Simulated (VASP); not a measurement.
# SrPd5 (P6/mmm) in VASP: further runs

The runs below take SrPd5 through relaxation of shape and atoms at fixed volume, with PBEsol.

Program: VASP 6.6.1. These are calculated values, not measurements. Logs are shortened: lines on timing, memory, paths and dates and some standing lists are left out, and cuts for length are marked.

## Step 1: The cell of the first run

It takes space group P6/mmm (No. 191, hexagonal). Conventional cell: a = 5.415 Å, b = 5.415 Å, c = 4.398 Å, α = 90.00°, β = 90.00°, γ = 120.00°. Within 4.1 Å of Sr (site symmetry 6/mmm) lie 18 Pd at 3.13 to 3.49 Å. Pd (site symmetry -6m2) has 9 Pd at 2.70 to 3.13 Å and 3 Sr at 3.13 Å within 3.6 Å. Pd (site symmetry mmm) has 8 Pd at 2.70 to 2.71 Å and 4 Sr at 3.49 Å within 3.6 Å.

## Step 2: Relaxation of shape and atoms at fixed volume, PBEsol (18.62 Å³/atom)

INCAR reads:

```
SYSTEM = SrPd5
PREC     = Accurate       ! precision mode
ENCUT    = 600            ! plane-wave cutoff, eV
EDIFF    = 1E-6           ! SCF threshold, eV
ISMEAR   = 0              ! smearing method
SIGMA    = 0.1            ! smearing width, eV
LREAL    = .FALSE.        ! projectors in reciprocal space
LASPH    = .TRUE.         ! aspherical terms in the spheres
NELM     = 100            ! most SCF steps
ALGO     = Fast           ! electronic algorithm
ISIF     = 4              ! what is computed and relaxed
LWAVE    = .FALSE.        ! write WAVECAR
LCHARG   = .FALSE.        ! write CHGCAR
GGA      = PS             ! functional
IBRION   = 2              ! ionic algorithm
NSW      = 50             ! ionic steps
EDIFFG   = -0.01          ! ionic threshold
LUSENCCL = .FALSE.
```

KPOINTS reads:

```
regular mesh
0
G
  12 12 8
  0 0 0
```

POSCAR reads:

```
SrPd5
1.0
    5.4153993637      0.0000000000      0.0000000000
   -2.7076996819      4.6898734206      0.0000000000
    0.0000000000      0.0000000000      4.3977960469
Sr Pd
1 5
Direct
    0.0000000000      0.0000000000      0.0000000000
    0.3333333333      0.6666666667      0.0000000000
    0.6666666667      0.3333333333      0.0000000000
    0.5000000000      0.0000000000      0.5000000000
    0.5000000000      0.5000000000      0.5000000000
    0.0000000000      0.5000000000      0.5000000000
```

Potentials or basis: VASP PAW PBE potentials, release 64 (Sr_sv, Pd).

Run with:

```
cat potpaw_PBE.64/Sr_sv/POTCAR potpaw_PBE.64/Pd/POTCAR > POTCAR
mpirun -np 1 vasp_std > vasp.out
```

OUTCAR:

```text
SYSTEM = SrPd5
   PREC = Accurate
   ENCUT = 600
   EDIFF = 1E-6
   ISMEAR = 0
   LREAL = .FALSE.
   LASPH = .TRUE.
   NELM = 100
   ISIF = 4
   GGA = PS
   IBRION = 2
   NSW = 50
   EDIFFG = -0.01

 ion  position               nearest neighbor table
   1  0.000  0.000  0.000-   2 3.13   3 3.13   3 3.13   2 3.13   3 3.13   2 3.13   5 3.49   5 3.49
                             5 3.49   5 3.49   4 3.49   4 3.49   4 3.49   4 3.49   6 3.49   6 3.49
   2  0.333  0.667  0.000-   6 2.70   6 2.70   4 2.70   4 2.70   5 2.70   5 2.70   3 3.13   3 3.13
                             1 3.13   1 3.13   1 3.13   3 3.13
   3  0.667  0.333  0.000-   6 2.70   6 2.70   4 2.70   4 2.70   5 2.70   5 2.70   2 3.13   2 3.13
                             1 3.13   1 3.13   1 3.13   2 3.13
   4  0.500  0.000  0.500-   2 2.70   3 2.70   2 2.70   3 2.70   6 2.71   6 2.71   5 2.71   5 2.71
                             1 3.49   1 3.49   1 3.49   1 3.49
   5  0.500  0.500  0.500-   2 2.70   3 2.70   2 2.70   3 2.70   6 2.71   6 2.71   4 2.71   4 2.71
                             1 3.49   1 3.49   1 3.49   1 3.49
   6  0.000  0.500  0.500-   2 2.70   3 2.70   2 2.70   3 2.70   4 2.71   4 2.71   5 2.71   5 2.71
                             1 3.49   1 3.49   1 3.49   1 3.49

  LATTYP: Found a hexagonal cell.
 ALAT       =     5.4153993637
 C/A-ratio  =     0.8120908084

  Lattice vectors:

 A1 = (   5.4153993637,   0.0000000000,   0.0000000000)
 A2 = (  -2.7076996819,   4.6898734206,   0.0000000000)
 A3 = (   0.0000000000,   0.0000000000,   4.3977960469)

Analysis of symmetry for initial positions (statically):
=====================================================================
 Subroutine PRICEL returns:
 Original cell was already a primitive cell.

 Routine SETGRP: Setting up the symmetry group for a
 hexagonal supercell.

 Subroutine GETGRP returns: Found 24 space group operations
 (whereof 24 operations were pure point group operations)
 out of a pool of 24 trial point group operations.

The static configuration has the point symmetry D_6h.

Analysis of symmetry for dynamics (positions and initial velocities):
=====================================================================
 Subroutine PRICEL returns:
 Original cell was already a primitive cell.

 Routine SETGRP: Setting up the symmetry group for a
 hexagonal supercell.

 Subroutine GETGRP returns: Found 24 space group operations
 (whereof 24 operations were pure point group operations)
 out of a pool of 24 trial point group operations.

The dynamic configuration has the point symmetry D_6h.

 Subroutine INISYM returns: Found 24 space group operations
 (whereof 24 operations are pure point group operations),
 and found     1 'primitive' translations

----------------------------------------------------------------------------------------

                                     Primitive cell

  volume of cell :     111.6932

  direct lattice vectors                    reciprocal lattice vectors
     5.415399364  0.000000000  0.000000000     0.184658588  0.106612685 -0.000000000
    -2.707699682  4.689873421  0.000000000     0.000000000  0.213225371  0.000000000
     0.000000000  0.000000000  4.397796047     0.000000000 -0.000000000  0.227386625

  length of vectors
     5.415399364  5.415399364  4.397796047     0.213225371  0.213225371  0.227386625

  position of ions in fractional coordinates (direct lattice)
     0.000000000  0.000000000  0.000000000
     0.333333333  0.666666667  0.000000000
     0.666666667  0.333333333  0.000000000
     0.500000000  0.000000000  0.500000000
     0.500000000  0.500000000  0.500000000
     0.000000000  0.500000000  0.500000000

  ion indices of the primitive-cell ions
   primitive index   ion index
                 1           1
                 2           2
                 3           3
                 4           4
                 5           5
                 6           6

----------------------------------------------------------------------------------------

 KPOINTS: regular mesh

Automatic generation of k-mesh.
 Grid dimensions read from file:
 generate k-points for:   12   12    8

 Generating k-lattice:

  Cartesian coordinates                     Fractional coordinates (reciprocal lattice)
     0.015388216  0.008884390 -0.000000000     0.083333333  0.000000000  0.000000000
     0.000000000  0.017768781  0.000000000     0.000000000  0.083333333  0.000000000
     0.000000000 -0.000000000  0.028423328     0.000000000  0.000000000  0.125000000

  Length of vectors
     0.017768781  0.017768781  0.028423328

  Shift w.r.t. Gamma in fractional coordinates (k-lattice)
     0.000000000  0.000000000  0.000000000

 Subroutine IBZKPT returns following result:
 ===========================================

 Found     95 irreducible k-points:

 Following reciprocal coordinates:
            Coordinates               Weight
  0.000000  0.000000  0.000000      1.000000
  0.083333  0.000000  0.000000      6.000000
  0.166667  0.000000  0.000000      6.000000
  0.250000  0.000000  0.000000      6.000000
  0.333333  0.000000  0.000000      6.000000
  0.416667  0.000000  0.000000      6.000000
[... 16 lines left out ...]
  0.250000  0.000000  0.125000     12.000000
  0.333333  0.000000  0.125000     12.000000
 [... further k-points ...]
   k-points           NKPTS =     95   k-points in BZ     NKDIM =     95   number of bands    NBANDS=     36
   number of dos      NEDOS =    301   number of ions     NIONS =      6
   total plane-waves  NPLWV =  82944
   dimension x,y,z NGX =    48 NGY =   48 NGZ =   36
   dimension x,y,z NGXF=    96 NGYF=   96 NGZF=   72
   ions per type =               1   5
   NGX,Y,Z   is equivalent  to a cutoff of  14.74, 14.74, 13.61 a.u.
   NGXF,Y,Z  is equivalent  to a cutoff of  29.47, 29.47, 27.22 a.u.
 SYSTEM =  SrPd5
   PREC   = accura    normal or accurate (medium, high low for compatibility)
   ISTART =      0    job   : 0-new  1-cont  2-samecut
   ICHARG =      2    charge: 1-file 2-atom 10-const
   ISPIN  =      1    spin polarized calculation?
   LNONCOLLINEAR =      F non collinear calculations
   LSORBIT =      F    spin-orbit coupling
   LASPH  =      T    aspherical Exc in radial PAW
   ENCUT  =  600.0 eV  44.10 Ry    6.64 a.u.  10.82 10.82  8.78*2*pi/ulx,y,z
   NELM   =    100;   NELMIN=  2; NELMDL= -5     # of ELM steps
   EDIFF  = 0.1E-05   stopping-criterion for ELM
   LREAL  =      F    real-space projection
   EDIFFG = -.1E-01   stopping-criterion for IOM
   NSW    =     50    number of steps for IOM
   IBRION =      2    ionic relax: 0-MD 1-quasi-New 2-CG
   NFREE  =      1    steps in history (QN), initial steepest desc. (CG)
   ISIF   =      4    stress and relaxation
   ISYM   =      2    0-nonsym 1-usesym 2-fastsym
   POTIM  = 0.5000    time-step for ionic-motion
   TEBEG  =    0.0;   TEEND  =   0.0 temperature during run
   PSTRESS=    0.0 pullay stress
   NELECT =      60.0000    total number of electrons
   NUPDOWN=      -1.0000    fix difference up-down
   EMIN   =  10.00;   EMAX   =-10.00  energy-range for DOS
   EFERMI =   0.00;   METHOD = LEGACY
   ISMEAR =     0;   SIGMA  =   0.10  broadening in eV -4-tet -1-fermi 0-gaus
   EFERMI_NEDOS =   21; number of points for ismear=-14 and -15
   IALGO  =     68    algorithm
   IMIX   =      4    mixing-type and parameters
     AMIX     =   0.40;   BMIX     =  1.00
     AMIX_MAG =   1.60;   BMIX_MAG =  1.00
  volume/ion in A,a.u.               =      18.62       125.62
  Fermi-wavevector in a.u.,A,eV,Ry     =   1.330811  2.514868 24.096702  1.771058
  Thomas-Fermi vector in A             =   2.459870
   LORBIT       =      0    0 simple, 1 ext, 2 COOP (PROOUT), +10 PAW based schemes
   GGA     = PS    functional components
   LHFCALC =     F    Hartree Fock is set to
   AEXX    =    0.0000 exact exchange contribution
   IVDW    =     0    specifies the selected vdW correction
   LEPSILON=     F    determine dielectric tensor
   LRPA    =     F    only Hartree local field effects (RPA)
 conjugate gradient relaxation of ions
 non-spin polarized calculation
 RMM-DIIS sequential band-by-band and
 Gauss-broadening in eV      SIGMA  =   0.10
  energy-cutoff  :      600.00
  volume of cell :      111.69
 maximum number of plane-waves:      3765
 NGX is ok and might be reduce to    48
   NGX = 21   NGY = 21   NGZ = 17

--------------------------------------- Ionic step        1  -------------------------------------------

 number of electron      60.0000007 magnetization

 Free energy of the ion-electron system (eV)
  ---------------------------------------------------
  ext. energy  EPLUGINS =         0.00000000
  ---------------------------------------------------
  free energy    TOTEN  =       -33.67008311 eV

  energy without entropy =      -33.64484249  energy(sigma->0) =      -33.65746280

------------------------ aborting loop because EDIFF is reached ----------------------------------------

  FORCE on cell =-STRESS in cart. coord.  units (eV):
  Direction    XX          YY          ZZ          XY          YZ          ZX
  --------------------------------------------------------------------------------------
  -------------------------------------------------------------------------------------
  Total       -2.3659976     -2.3659976     -2.9266057      0.0000000      0.0000000      0.0000000
  in kB      -33.9389338    -33.9389338    -41.9805484      0.0000000      0.0000000      0.0000000
  external PRESSURE =     -36.6194720 kB  Pullay stress =       0.0000000 kB
[... 65 lines left out ...]
  energy  without entropy=      -33.6469952867  energy(sigma->0) =      -33.65910809

--------------------------------------- Ionic step        3  -------------------------------------------

 number of electron      60.0000002 magnetization

 Free energy of the ion-electron system (eV)
  ---------------------------------------------------
  ext. energy  EPLUGINS =         0.00000000
  ---------------------------------------------------
  free energy    TOTEN  =       -33.67137237 eV

  energy without entropy =      -33.64758865  energy(sigma->0) =      -33.65948051

 E-fermi :   6.7556     XC(G=0): -11.7993

 val. band max:        6.7456759984   @ k =   0.0833   0.0833   0.3750
 cond. band min:       6.7629990289   @ k =   0.0000   0.0000   0.1250
 fundamental gap:      0.0173230305
 Fermi energy:         6.7555576212

 k-point     1 :       0.0000    0.0000    0.0000
  band No.  band energies     occupation
      1     -27.4506      2.00000
      2      -9.5631      2.00000
      3      -9.5631      2.00000
      4      -9.5184      2.00000
      5       0.2928      2.00000
      6       1.7484      2.00000
[... 925 lines left out ...]
     35      11.2525      0.00000
     36      11.3320      0.00000

 [... further k-points ...]

------------------------ aborting loop because EDIFF is reached ----------------------------------------

  FORCE on cell =-STRESS in cart. coord.  units (eV):
  Direction    XX          YY          ZZ          XY          YZ          ZX
  --------------------------------------------------------------------------------------
  -------------------------------------------------------------------------------------
  Total       -2.4869464     -2.4869464     -2.4976785      0.0000000      0.0000000      0.0000000
  in kB      -35.6738772    -35.6738772    -35.8278233      0.0000000      0.0000000      0.0000000
  external PRESSURE =     -35.7251925 kB  Pullay stress =       0.0000000 kB
[... 21 lines left out ...]
  FREE ENERGIE OF THE ION-ELECTRON SYSTEM (eV)
  ---------------------------------------------------
  free  energy   TOTEN  =       -33.6713723730 eV

  energy  without entropy=      -33.6475886525  energy(sigma->0) =      -33.65948051

 reached required accuracy - stopping structural energy minimisation
```

Wall time 16 min (1 × NVIDIA H100 80GB with 1 thread of AMD EPYC 7R13 (Zen 3), shared host); peak memory 1.6 GiB.

Results:

| Quantity | Value |
| --- | --- |
| Free energy | -33.6714 eV |
| Energy gained by relaxing | 0.2 meV/atom |
| Ionic steps | 3 |
| Pressure after relaxing | -3.6 GPa |
| Band gap on the k mesh | zero (bands 30 and 31 overlap by 0.70 eV) |

The path:
```
step  energy change (eV)  largest force (eV/Å)  pressure (GPa)  volume (Å³)
   1              0.0000                0.0000           -3.66       111.69
   2             -0.0011                0.0000           -3.60       111.69
   3             -0.0013                0.0000           -3.57       111.69
```

Final structure:
```
CELL_PARAMETERS angstrom
5.42744 0.00000 0.00000
-2.71372 4.70030 0.00000
0.00000 0.00000 4.37831
ATOMIC_POSITIONS crystal
Sr 0.00000 0.00000 0.00000
Pd 0.33333 0.66667 0.00000
Pd 0.66667 0.33333 0.00000
Pd 0.50000 0.00000 0.50000
Pd 0.50000 0.50000 0.50000
Pd 0.00000 0.50000 0.50000
```

Caveat: the PAW data sets were made with another functional, which shifts forces and pressure a little.

## Step 3: Relaxation of shape and atoms at fixed volume, PBEsol (19.16 Å³/atom)

This run uses another cell than the first one, of 19.16 Å³/atom.

INCAR reads:

```
SYSTEM = SrPd5
PREC = Accurate ; ENCUT = 600
EDIFF = 1E-6 ; ISMEAR = 0
SIGMA = 0.1 ; LREAL = .False.
LASPH = .True. ; NELM = 60
ALGO = Fast ; ISIF = 4
LWAVE = .False. ; LCHARG = .False.
GGA = PS ; IBRION = 2
NSW = 50 ; EDIFFG = -0.01
LUSENCCL = .False.
```

KPOINTS reads:

```
regular mesh
0
Gamma
  12 12 8
  0 0 0
```

POSCAR: that of step 2 with these lines changed.

```diff
@@ -2,5 +2,5 @@
 1.0
-    5.4153993637      0.0000000000      0.0000000000
-   -2.7076996819      4.6898734206      0.0000000000
-    0.0000000000      0.0000000000      4.3977960469
+    5.4771025627      0.0000000000      0.0000000000
+   -2.7385512814      4.7433099584      0.0000000000
+    0.0000000000      0.0000000000      4.4244873459
 Sr Pd
```

Potentials or basis: VASP PAW PBE potentials, release 64 (Sr_sv, Pd).

Run with:

```
cat potpaw_PBE.64/Sr_sv/POTCAR potpaw_PBE.64/Pd/POTCAR > POTCAR
mpirun -np 1 vasp_std > vasp.out
```

OUTCAR:

```text
SYSTEM = SrPd5
   PREC = Accurate
   ENCUT = 600
   EDIFF = 1E-6
   ISMEAR = 0
   LREAL = .False.
   LASPH = .True.
   NELM = 60
   ISIF = 4
   GGA = PS
   IBRION = 2
   NSW = 50
   EDIFFG = -0.01

 ion  position               nearest neighbor table
   1  0.000  0.000  0.000-   2 3.16   3 3.16   2 3.16   3 3.16   3 3.16   2 3.16   5 3.52   5 3.52
                             5 3.52   5 3.52   6 3.52   6 3.52   6 3.52   6 3.52   4 3.52   4 3.52
   2  0.333  0.667  0.000-   4 2.72   4 2.72   6 2.72   6 2.72   5 2.72   5 2.72   3 3.16   3 3.16
                             1 3.16   1 3.16   1 3.16   3 3.16
   3  0.667  0.333  0.000-   4 2.72   4 2.72   6 2.72   6 2.72   5 2.72   5 2.72   2 3.16   2 3.16
                             1 3.16   1 3.16   1 3.16   2 3.16
   4  0.500  0.000  0.500-   2 2.72   3 2.72   2 2.72   3 2.72   6 2.74   6 2.74   5 2.74   5 2.74
                             1 3.52   1 3.52   1 3.52   1 3.52
   5  0.500  0.500  0.500-   2 2.72   3 2.72   2 2.72   3 2.72   4 2.74   4 2.74   6 2.74   6 2.74
                             1 3.52   1 3.52   1 3.52   1 3.52
[... 291 lines left out ...]
 cond. band min:       6.4271224039   @ k =   0.0000   0.0000   0.1250
 fundamental gap:      0.0224988645
 Fermi energy:         6.4111920229

 k-point     1 :       0.0000    0.0000    0.0000
  band No.  band energies     occupation
      1     -27.8722      2.00000
      2      -9.9602      2.00000
      3      -9.9602      2.00000
      4      -9.9326      2.00000
      5       0.1456      2.00000
      6       1.5905      2.00000
[... 925 lines left out ...]
     35      10.8463      0.00000
     36      10.9143      0.00000

 [... further k-points ...]

------------------------ aborting loop because EDIFF is reached ----------------------------------------

  FORCE on cell =-STRESS in cart. coord.  units (eV):
  Direction    XX          YY          ZZ          XY          YZ          ZX
  --------------------------------------------------------------------------------------
  -------------------------------------------------------------------------------------
  Total       -4.6389680     -4.6389680     -4.6517966      0.0000000     -0.0000000      0.0000000
  in kB      -64.6601379    -64.6601379    -64.8389479      0.0000000     -0.0000000      0.0000000
  external PRESSURE =     -64.7197412 kB  Pullay stress =       0.0000000 kB
[... 21 lines left out ...]
  FREE ENERGIE OF THE ION-ELECTRON SYSTEM (eV)
  ---------------------------------------------------
  free  energy   TOTEN  =       -33.5703402447 eV

  energy  without entropy=      -33.5455968155  energy(sigma->0) =      -33.55796853

 reached required accuracy - stopping structural energy minimisation
```

It took 15 min on 1 × NVIDIA H100 80GB with 1 thread of AMD EPYC 7R13 (Zen 3), shared host; peak memory 1.6 GiB.

What came out:

- Free energy: -33.5703 eV
- Energy gained by relaxing: 0.2 meV/atom
- Ionic steps: 3
- Pressure after relaxing: -6.5 GPa
- Band gap on the k mesh: zero (bands 30 and 31 overlap by 0.65 eV)

Step by step:
```tsv
step	energy change (eV)	largest force (eV/Å)	pressure (GPa)	volume (Å³)
1	0.0000	0.0000	-6.56	114.95
2	-0.0010	0.0000	-6.50	114.95
3	-0.0013	0.0000	-6.47	114.95
```

Final structure:
```
Sr Pd
1.0
     5.48933    0.00000    0.00000
    -2.74466    4.75390    0.00000
     0.00000    0.00000    4.40481
Sr Pd
1 5
Direct
  0.00000 0.00000 0.00000
  0.33333 0.66667 0.00000
  0.66667 0.33333 0.00000
  0.50000 0.00000 0.50000
  0.50000 0.50000 0.50000
  0.00000 0.50000 0.50000
```

Caveat: the PAW data sets were made with another functional, which shifts forces and pressure a little.
